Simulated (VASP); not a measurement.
# ZrV2: the relaxed cell at several levels

Aim: relax ZrV2 at several levels and hold each cell against experiment. The levels: PBEsol, LDA, PBE, r2SCAN and PBEsol + D3(BJ). The start is a cell from a database of measured crystal structures.

Main program and level: VASP 6.6.1; PBEsol, spin-polarised from a ferromagnetic start; plane waves and PAW (Zr_sv, V_sv), in the first sound run; inputs show where later runs differ.

## 1. Starting point

Before any relaxation, the start is as follows. It takes space group Fd-3m (No. 227, cubic). Conventional cell: a = 7.450 Å, b = 7.450 Å, c = 7.450 Å, α = 90.00°, β = 90.00°, γ = 90.00°. Zr has 12 V at 3.09 Å and 4 Zr at 3.23 Å nearest. Nearest to V lie 6 V at 2.63 Å and 6 Zr at 3.09 Å. Farther neighbours are not listed.

## 2. Relaxation with PBEsol

Properties are meant for the cell that this level of theory prefers, so cell and atoms are relaxed first (ISIF = 3) until forces and stress are small; EDIFFG sets the threshold. PBEsol restores the gradient expansion of exchange and is tuned for the cells of solids.

The input, INCAR:

```
SYSTEM = ZrV2
PREC = Accurate
ENCUT = 520
EDIFF = 1E-06
NELM = 100
ISMEAR = -1
SIGMA = 0.05
LREAL = .FALSE.
ALGO = Normal
GGA = PS
NBANDS = 55
ISPIN = 2
MAGMOM = 0 0 2 2 2 2
LASPH = .TRUE.
LMAXMIX = 4
LORBIT = 11
LWAVE = .FALSE.
LCHARG = .FALSE.
KPAR = 2
IBRION = 2
NSW = 60
ISIF = 3
EDIFFG = -0.01
```

The input, POSCAR:

```
ZrV2
1.0
    0.0000000000      3.7250000000      3.7250000000
    3.7250000000      0.0000000000      3.7250000000
    3.7250000000      3.7250000000      0.0000000000
Zr V
2 4
Direct
    0.0000000000      0.0000000000      0.0000000000
    0.2500000000      0.2500000000      0.2500000000
    0.6250000000      0.6250000000      0.6250000000
    0.1250000000      0.6250000000      0.6250000000
    0.6250000000      0.6250000000      0.1250000000
    0.6250000000      0.1250000000      0.6250000000
```

The input, KPOINTS:

```
Automatic mesh
0
Gamma
6 6 6
0 0 0
```

The projector-augmented-wave data sets are Zr_sv and V_sv (PBE family, release 64).

Run with:

```console
$ mpirun -np 2 vasp_std
```

Output:

```text
[banner, memory and clock lines left out]
running    2 mpi-ranks, on    1 nodes
 distrk:  each k-point on    1 cores,    2 groups
 distr:  one band on    1 cores,    1 groups

 POSCAR found type information on POSCAR ZrV
 POSCAR found :  2 types and       6 ions
|                                                                             |
|               ----> ADVICE to this user running VASP <----                  |
|                                                                             |
|     You enforced a specific xc type in the INCAR file but a different       |
|     [... a line on the potential file left out ...]
|     I HOPE YOU KNOW WHAT YOU ARE DOING!                                     |
|                                                                             |

 LDA part: xc-table for (Slater+PW92), standard interpolation
 POSCAR, INCAR and KPOINTS ok, starting setup
 FFT: planning ... GRIDC
 FFT: planning ... GRID_SOFT
 FFT: planning ... GRID
 WAVECAR not read
 entering main loop
       N       E                     dE             d eps       ncg     rms          rms(c)
DAV:   1     0.112750226723E+04    0.11275E+04   -0.43102E+04  3520   0.153E+03
DAV:   2     0.207910535055E+01   -0.11254E+04   -0.10916E+04  3562   0.517E+02
DAV:   3    -0.585960264316E+02   -0.60675E+02   -0.57274E+02  5125   0.127E+02
DAV:   4    -0.617599656517E+02   -0.31639E+01   -0.31333E+01  4922   0.204E+01
DAV:   5    -0.619083900526E+02   -0.14842E+00   -0.14827E+00  4745   0.373E+00    0.407E+01
DAV:   6    -0.619987323269E+02   -0.90342E-01   -0.71082E+01  4311   0.395E+01    0.172E+01
DAV:   7    -0.570551185254E+02    0.49436E+01   -0.23715E+01  4396   0.243E+01    0.120E+01
DAV:   8    -0.561912142867E+02    0.86390E+00   -0.54263E+00  4535   0.963E+00    0.420E+00
DAV:   9    -0.561926783865E+02   -0.14641E-02   -0.19662E-01  4467   0.198E+00    0.174E+00
DAV:  10    -0.561989365450E+02   -0.62582E-02   -0.25257E-02  4732   0.563E-01    0.114E+00
DAV:  11    -0.562104326387E+02   -0.11496E-01   -0.21479E-02  4391   0.742E-01    0.542E-01
DAV:  12    -0.562124745233E+02   -0.20419E-02   -0.69539E-03  4356   0.319E-01    0.307E-01
DAV:  13    -0.562135867064E+02   -0.11122E-02   -0.57433E-04  4717   0.853E-02    0.247E-01
DAV:  14    -0.562156856248E+02   -0.20989E-02   -0.90098E-04  4671   0.107E-01    0.180E-01
DAV:  15    -0.562169571629E+02   -0.12715E-02   -0.85272E-04  4711   0.866E-02    0.117E-01
DAV:  16    -0.562176009147E+02   -0.64375E-03   -0.48158E-04  4591   0.587E-02    0.871E-02
DAV:  17    -0.562180637627E+02   -0.46285E-03   -0.55376E-04  4772   0.596E-02    0.504E-02
DAV:  18    -0.562183538781E+02   -0.29012E-03   -0.12727E-03  4614   0.864E-02    0.154E-02
DAV:  19    -0.562183730051E+02   -0.19127E-04   -0.95691E-05  4033   0.302E-02    0.129E-02
DAV:  20    -0.562183741871E+02   -0.11819E-05   -0.39789E-06  3478   0.774E-03    0.632E-03
DAV:  21    -0.562183749744E+02   -0.78732E-06   -0.72497E-06  3719   0.840E-03
   1 F= -.56218375E+02 E0= -.56158672E+02  d E =-.562184E+02  mag=     0.0029
 curvature:   0.00 expect dE= 0.000E+00 dE for cont linesearch  0.000E+00
 trial: gam= 0.00000 g(F)=  0.362E-48 g(S)=  0.997E+00 ort = 0.000E+00 (trialstep = 0.100E+01)
 search vector abs. value=  0.997E+00
 bond charge predicted
       N       E                     dE             d eps       ncg     rms          rms(c)
DAV:   1    -0.857431674400E+02   -0.29525E+02   -0.63808E+02  3520   0.173E+02    0.667E+01
DAV:   2    -0.722459509873E+02    0.13497E+02   -0.24560E+02  4042   0.826E+01    0.309E+01
DAV:   3    -0.575664927621E+02    0.14679E+02   -0.51693E+01  4590   0.396E+01    0.120E+01
DAV:   4    -0.560150533839E+02    0.15514E+01   -0.11509E+01  4426   0.174E+01    0.820E+00
DAV:   5    -0.561180577034E+02   -0.10300E+00   -0.60601E-01  4802   0.355E+00    0.374E+00
DAV:   6    -0.561794212570E+02   -0.61364E-01   -0.33485E-01  4985   0.249E+00    0.965E-01
DAV:   7    -0.561562472855E+02    0.23174E-01   -0.10774E-01  4995   0.123E+00    0.287E-01
DAV:   8    -0.561563954431E+02   -0.14816E-03   -0.89843E-03  4372   0.400E-01    0.263E-01
DAV:   9    -0.561565379471E+02   -0.14250E-03   -0.36017E-03  4723   0.247E-01    0.164E-01
DAV:  10    -0.561562404236E+02    0.29752E-03   -0.63686E-04  4365   0.117E-01    0.477E-02
DAV:  11    -0.561562240160E+02    0.16408E-04   -0.45245E-05  4543   0.253E-02    0.142E-02
DAV:  12    -0.561562206705E+02    0.33455E-05   -0.75559E-06  3720   0.889E-03    0.409E-03
DAV:  13    -0.561562206658E+02    0.46930E-08   -0.49150E-07  2091   0.375E-03
   2 F= -.56156221E+02 E0= -.56113535E+02  d E =0.621543E-01  mag=     0.0000
[...]
3 F= -.56471721E+02 E0= -.56420401E+02  d E =-.253346E+00  mag=    -0.0000
 curvature:  -0.22 expect dE=-0.615E-04 dE for cont linesearch -0.615E-04
 ZBRENT: interpolating
 opt :   0.4932  next Energy=   -56.471778 (dE=-0.253E+00)
 bond charge predicted
       N       E                     dE             d eps       ncg     rms          rms(c)
DAV:   1    -0.564748856765E+02   -0.31647E-02   -0.62159E-02  3527   0.180E+00    0.628E-01
DAV:   2    -0.564777940190E+02   -0.29083E-02   -0.40200E-02  4439   0.104E+00    0.591E-01
DAV:   3    -0.564718850398E+02    0.59090E-02   -0.17156E-02  4482   0.582E-01    0.121E-01
DAV:   4    -0.564717596198E+02    0.12542E-03   -0.14059E-03  4419   0.168E-01    0.792E-02
DAV:   5    -0.564717702860E+02   -0.10666E-04   -0.57020E-05  4558   0.308E-02    0.419E-02
DAV:   6    -0.564717815701E+02   -0.11284E-04   -0.29842E-05  4863   0.163E-02    0.845E-03
DAV:   7    -0.564717828696E+02   -0.12995E-05   -0.87173E-07  2462   0.514E-03    0.184E-03
DAV:   8    -0.564717830407E+02   -0.17113E-06   -0.17599E-07  1914   0.269E-03
   4 F= -.56471783E+02 E0= -.56420627E+02  d E =-.253408E+00  mag=    -0.0000
 curvature:  -0.21 expect dE=-0.277E-05 dE for cont linesearch -0.277E-05
 trial: gam= 0.00000 g(F)=  0.824E-47 g(S)=  0.133E-04 ort =-0.365E-02 (trialstep = 0.899E+00)
 search vector abs. value=  0.133E-04
 reached required accuracy - stopping structural energy minimisation
```

Run time: 4.6 min. Hardware: 2 MPI ranks of Intel Xeon Platinum 8488C (Sapphire Rapids), shared host; peak memory 0.72 GiB; 8.7 min of CPU time.

Lines that name or quote the potential files are left out of all logs, and their timing lines are given in words.

Parts of OUTCAR (step 2):

```text
ion  position               nearest neighbor table
   1  0.000  0.000  0.000-   3 3.09   5 3.09   6 3.09   3 3.09   4 3.09   5 3.09   3 3.09   4 3.09
                             6 3.09   5 3.09   4 3.09   6 3.09   2 3.23   2 3.23   2 3.23   2 3.23
   2  0.250  0.250  0.250-   5 3.09   3 3.09   4 3.09   6 3.09   3 3.09   4 3.09   5 3.09   3 3.09
                             5 3.09   6 3.09   6 3.09   4 3.09   1 3.23   1 3.23   1 3.23   1 3.23
   3  0.625  0.625  0.625-   4 2.63   5 2.63   6 2.63   5 2.63   6 2.63   4 2.63   1 3.09   2 3.09
                             1 3.09   2 3.09   1 3.09   2 3.09
   4  0.125  0.625  0.625-   3 2.63   5 2.63   6 2.63   3 2.63   5 2.63   6 2.63   2 3.09   1 3.09
                             2 3.09   1 3.09   1 3.09   2 3.09
   5  0.625  0.625  0.125-   3 2.63   3 2.63   4 2.63   6 2.63   6 2.63   4 2.63   1 3.09   2 3.09
                             1 3.09   2 3.09   1 3.09   2 3.09
   6  0.625  0.125  0.625-   3 2.63   5 2.63   3 2.63   4 2.63   5 2.63   4 2.63   1 3.09   2 3.09
                             1 3.09   2 3.09   1 3.09   2 3.09

  LATTYP: Found a face centered cubic cell.
 ALAT       =     7.4500000000

 Subroutine GETGRP returns: Found 48 space group operations
 (whereof 24 operations were pure point group operations)

The static configuration has the point symmetry T_d .
 The point group associated with its full space group is O_h .

 Found     16 irreducible k-points:

   k-points           NKPTS =     16   k-points in BZ     NKDIM =     16   number of bands    NBANDS=     55

   dimension x,y,z NGX =    40 NGY =   40 NGZ =   40
   dimension x,y,z NGXF=    80 NGYF=   80 NGZF=   80

   ENCUT  =  520.0 eV  38.22 Ry    6.18 a.u.   9.79  9.79  9.79*2*pi/ulx,y,z

   NELECT =      76.0000    total number of electrons

 k-points in reciprocal lattice and weights: Automatic mesh
   0.00000000  0.00000000  0.00000000       0.005
   0.16666667  0.00000000  0.00000000       0.037
   0.33333333  0.00000000  0.00000000       0.037
   0.50000000  0.00000000  0.00000000       0.019
   0.16666667  0.16666667  0.00000000       0.028
   0.33333333  0.16666667  0.00000000       0.111
   0.50000000  0.16666667  0.00000000       0.111
  -0.33333333  0.16666667  0.00000000       0.111
  -0.16666667  0.16666667  0.00000000       0.056
[...]
-0.33333333  0.33333333  0.16666667       0.111
  -0.33333333  0.50000000  0.16666667       0.056

 average (electrostatic) potential at core
       1 -72.7834       2 -72.7834       3 -69.8940       4 -69.8940       5 -69.8940
       6 -69.8940

 E-fermi :   9.4984

 spin component 1
 k-point     1 :       0.0000    0.0000    0.0000
  band No.  band energies     occupation
    ...
     32       8.2412      1.00000
     33       8.7682      1.00000
     34       8.7682      1.00000
     35       8.9463      0.99998
     36       8.9463      0.99998
     37       9.9525      0.00011
     38       9.9525      0.00011
     39       9.9525      0.00011
     40      11.0419      0.00000
     41      11.0419      0.00000
    ...

 k-point     2 :       0.1667    0.0000    0.0000
  band No.  band energies     occupation
    ...
     32       8.2616      1.00000
     33       8.8375      1.00000
     34       8.8375      1.00000
     35       9.1377      0.99926
     36       9.1377      0.99926
     37       9.6648      0.03459
     38       9.8037      0.00223
     39       9.8037      0.00223
     40      11.0162      0.00000
     41      11.0615      0.00000
    ...

 k-point     3 :       0.3333    0.0000    0.0000
  band No.  band energies     occupation
    ...
     33       8.9533      0.99998
     34       8.9533      0.99998
     35       9.1417      0.99920
     36       9.1417      0.99920
     37       9.1651      0.99873
     38       9.7316      0.00934
     39       9.7316      0.00934
     40      10.2419      0.00000
     41      11.1624      0.00000
     42      11.1624      0.00000
    ...

 k-point     4 :       0.5000    0.0000    0.0000
  band No.  band energies     occupation
    ...
     33       8.8828      1.00000
     34       8.8828      1.00000
     35       9.1182      0.99950
     36       9.1479      0.99910
     37       9.1479      0.99910
     38       9.5162      0.41183
     39       9.6599      0.03806
     40       9.6599      0.03806
     41      11.3700      0.00000
     42      11.3700      0.00000
    ...

 k-point     5 :       0.1667    0.1667    0.0000
  band No.  band energies     occupation
    ...
     33       8.8454      1.00000
     34       8.8512      1.00000
     35       8.9222      0.99999
     36       9.2860      0.98591
     37       9.3921      0.89337
     38       9.8067      0.00209
     39       9.8067      0.00209
     40      10.9762      0.00000
     41      10.9762      0.00000
     42      10.9784      0.00000
    ...

 k-point     6 :       0.3333    0.1667    0.0000
  band No.  band energies     occupation
    ...
     34       8.9014      0.99999
     35       9.0125      0.99994
     36       9.1212      0.99947
     37       9.4050      0.86620
     38       9.4459      0.74061
     39       9.6780      0.02682
     40      10.3929      0.00000
     41      10.8410      0.00000
     42      10.8571      0.00000
     43      11.0550      0.00000
    ...

  Total        0.0235119      0.0235119      0.0235119      0.0000000      0.0000000      0.0000000
  in kB        0.3937577      0.3937577      0.3937577      0.0000000      0.0000000      0.0000000
  external PRESSURE =       0.3937577 kB  Pullay stress =       0.0000000 kB

  energy-cutoff  :      520.00
  volume of cell :       95.67
      direct lattice vectors                 reciprocal lattice vectors
    -0.000000000  3.630054777  3.630054777    -0.137738968  0.137738968  0.137738968
     3.630054777 -0.000000000  3.630054777     0.137738968 -0.137738968  0.137738968
     3.630054777  3.630054777 -0.000000000     0.137738968  0.137738968 -0.137738968

 POSITION                                       TOTAL-FORCE (eV/Angst)
 -----------------------------------------------------------------------------------
      7.26011      3.63005      3.63005        -0.000000     -0.000000     -0.000000
      1.81503      1.81503      1.81503         0.000000      0.000000      0.000000
      4.53757      4.53757      4.53757        -0.000000      0.000000     -0.000000
      4.53757      2.72254      2.72254        -0.000000      0.000000     -0.000000
      2.72254      2.72254      4.53757        -0.000000      0.000000     -0.000000
      2.72254      4.53757      2.72254        -0.000000      0.000000     -0.000000
 -----------------------------------------------------------------------------------
    total drift:                                0.000000      0.000000      0.000000

  FREE ENERGIE OF THE ION-ELECTRON SYSTEM (eV)
  ---------------------------------------------------
  free  energy   TOTEN  =       -56.4717830407 eV

  energy  without entropy=      -56.3694715352  energy(sigma->0) =      -56.42062729

 reached required accuracy - stopping structural energy minimisation

 total charge
# of ion       s       p       d       tot
------------------------------------------
    1        2.234   5.973   1.706   9.913
    2        2.234   5.973   1.706   9.913
    3        2.367   6.197   3.138  11.702
    4        2.367   6.197   3.138  11.702
    5        2.367   6.197   3.138  11.702
    6        2.367   6.197   3.138  11.702
--------------------------------------------------
tot         13.935  36.734  15.964  66.632

 magnetization (x)
# of ion       s       p       d       tot
------------------------------------------
    1        0.000   0.000  -0.000  -0.000
    2        0.000   0.000  -0.000  -0.000
    3       -0.000  -0.000   0.000  -0.000
    4       -0.000  -0.000   0.000  -0.000
    5       -0.000  -0.000   0.000  -0.000
    6       -0.000  -0.000   0.000  -0.000
--------------------------------------------------
tot          0.000   0.000  -0.000  -0.000

[... 2 further parts left out ...]
```

CONTCAR:

```
ZrV2
   1.00000000000000
    -0.0000000000000000    3.6300547769333122    3.6300547769333122
     3.6300547769333122   -0.0000000000000000    3.6300547769333122
     3.6300547769333122    3.6300547769333122   -0.0000000000000000
  Zr              V
     2     4
Direct
     0.0000000000000000    1.0000000000000000    1.0000000000000000
     0.2500000000000000    0.2500000000000000    0.2500000000000000
     0.6250000000000000    0.6250000000000000    0.6250000000000000
     0.1250000000000000    0.6250000000000000    0.6250000000000000
     0.6250000000000000    0.6250000000000000    0.1250000000000000
     0.6250000000000000    0.1250000000000000    0.6250000000000000
```

The moments of the start collapse, so the state is non-magnetic; other starts or orders were not tried. The k-mesh is coarse for a metal. The PAW data sets were made with PBE, which is usual practice but a small mismatch for other functionals. The run keeps the 48 symmetry operations of its start, so it cannot find a distortion of lower symmetry.

The steps of the relaxation:

| step | energy less that of the first step (eV) | largest force (eV/Å) | pressure (GPa) | volume (Å³) |
| --- | --- | --- | --- | --- |
| 1 | 0.0000 | 0.0000 | -9.96 | 103.37 |
| 2 | 0.0622 | 0.0000 | 14.34 | 88.16 |
| 3 | -0.2533 | 0.0000 | -0.18 | 95.82 |
| 4 | -0.2534 | 0.0000 | 0.04 | 95.67 |

| conventional cell, symmetrised | before | after | change |
| --- | --- | --- | --- |
| a (Å) | 7.450 | 7.260 | -2.5 % |
| b (Å) | 7.450 | 7.260 | -2.5 % |
| c (Å) | 7.450 | 7.260 | -2.5 % |
| volume (Å³/atom) | 17.23 | 15.94 | -7.5 % |

The relaxed structure:

```
Zr V
1.0
     0.00000    3.63005    3.63005
     3.63005    0.00000    3.63005
     3.63005    3.63005    0.00000
Zr V
2 4
Direct
  0.00000 0.00000 0.00000
  0.25000 0.25000 0.25000
  0.62500 0.62500 0.62500
  0.12500 0.62500 0.62500
  0.62500 0.62500 0.12500
  0.62500 0.12500 0.62500
```

Numbers from this step:

| Property | Result |
| --- | --- |
| electrons | 76 |
| bands | 55 |
| irreducible k-points | 16 |
| symmetry operations | 48 |
| free energy (TOTEN) | -56.4718 eV |
| energy at zero smearing | -56.4206 eV |
| Fermi energy | 9.498 eV |
| pressure | 0.03938 GPa |
| metallic | yes |
| SCF cycles over all ionic steps | 53 |

The spin moment in the PAW sphere vanishes on all atoms.

It ends with forces that vanish by symmetry and a pressure of 0.04 GPa. The volume lies -7.5 % from that of the database's start, which holds the thermal and zero-point expansion of its experiment. The conventional cell has a = 7.260 Å. The moments are lost on the way, which shrinks a magnet's cell; a magnetic solution may have been missed.

[end of part 1 of 3]

[Lines on the potential files, build, host, timing and source positions are cut from VASP's logs without a mark.]

[Logs are printed without paths, hosts, clocks, repeated set-up lines and the standing remarks that a program may print on its own settings, such as how far it seeks lower states.]

[Hosts, paths, dates, database ids (printed as entryN), source tags and the programs' standing remarks are cut or masked in the printed files.]

[A measured line is paired with the nearest computed mode of its activity, which favours agreement.]

[In band tables of VASP the shares of atoms and orbitals are scaled to a sum of 1 inside the atoms' spheres.]
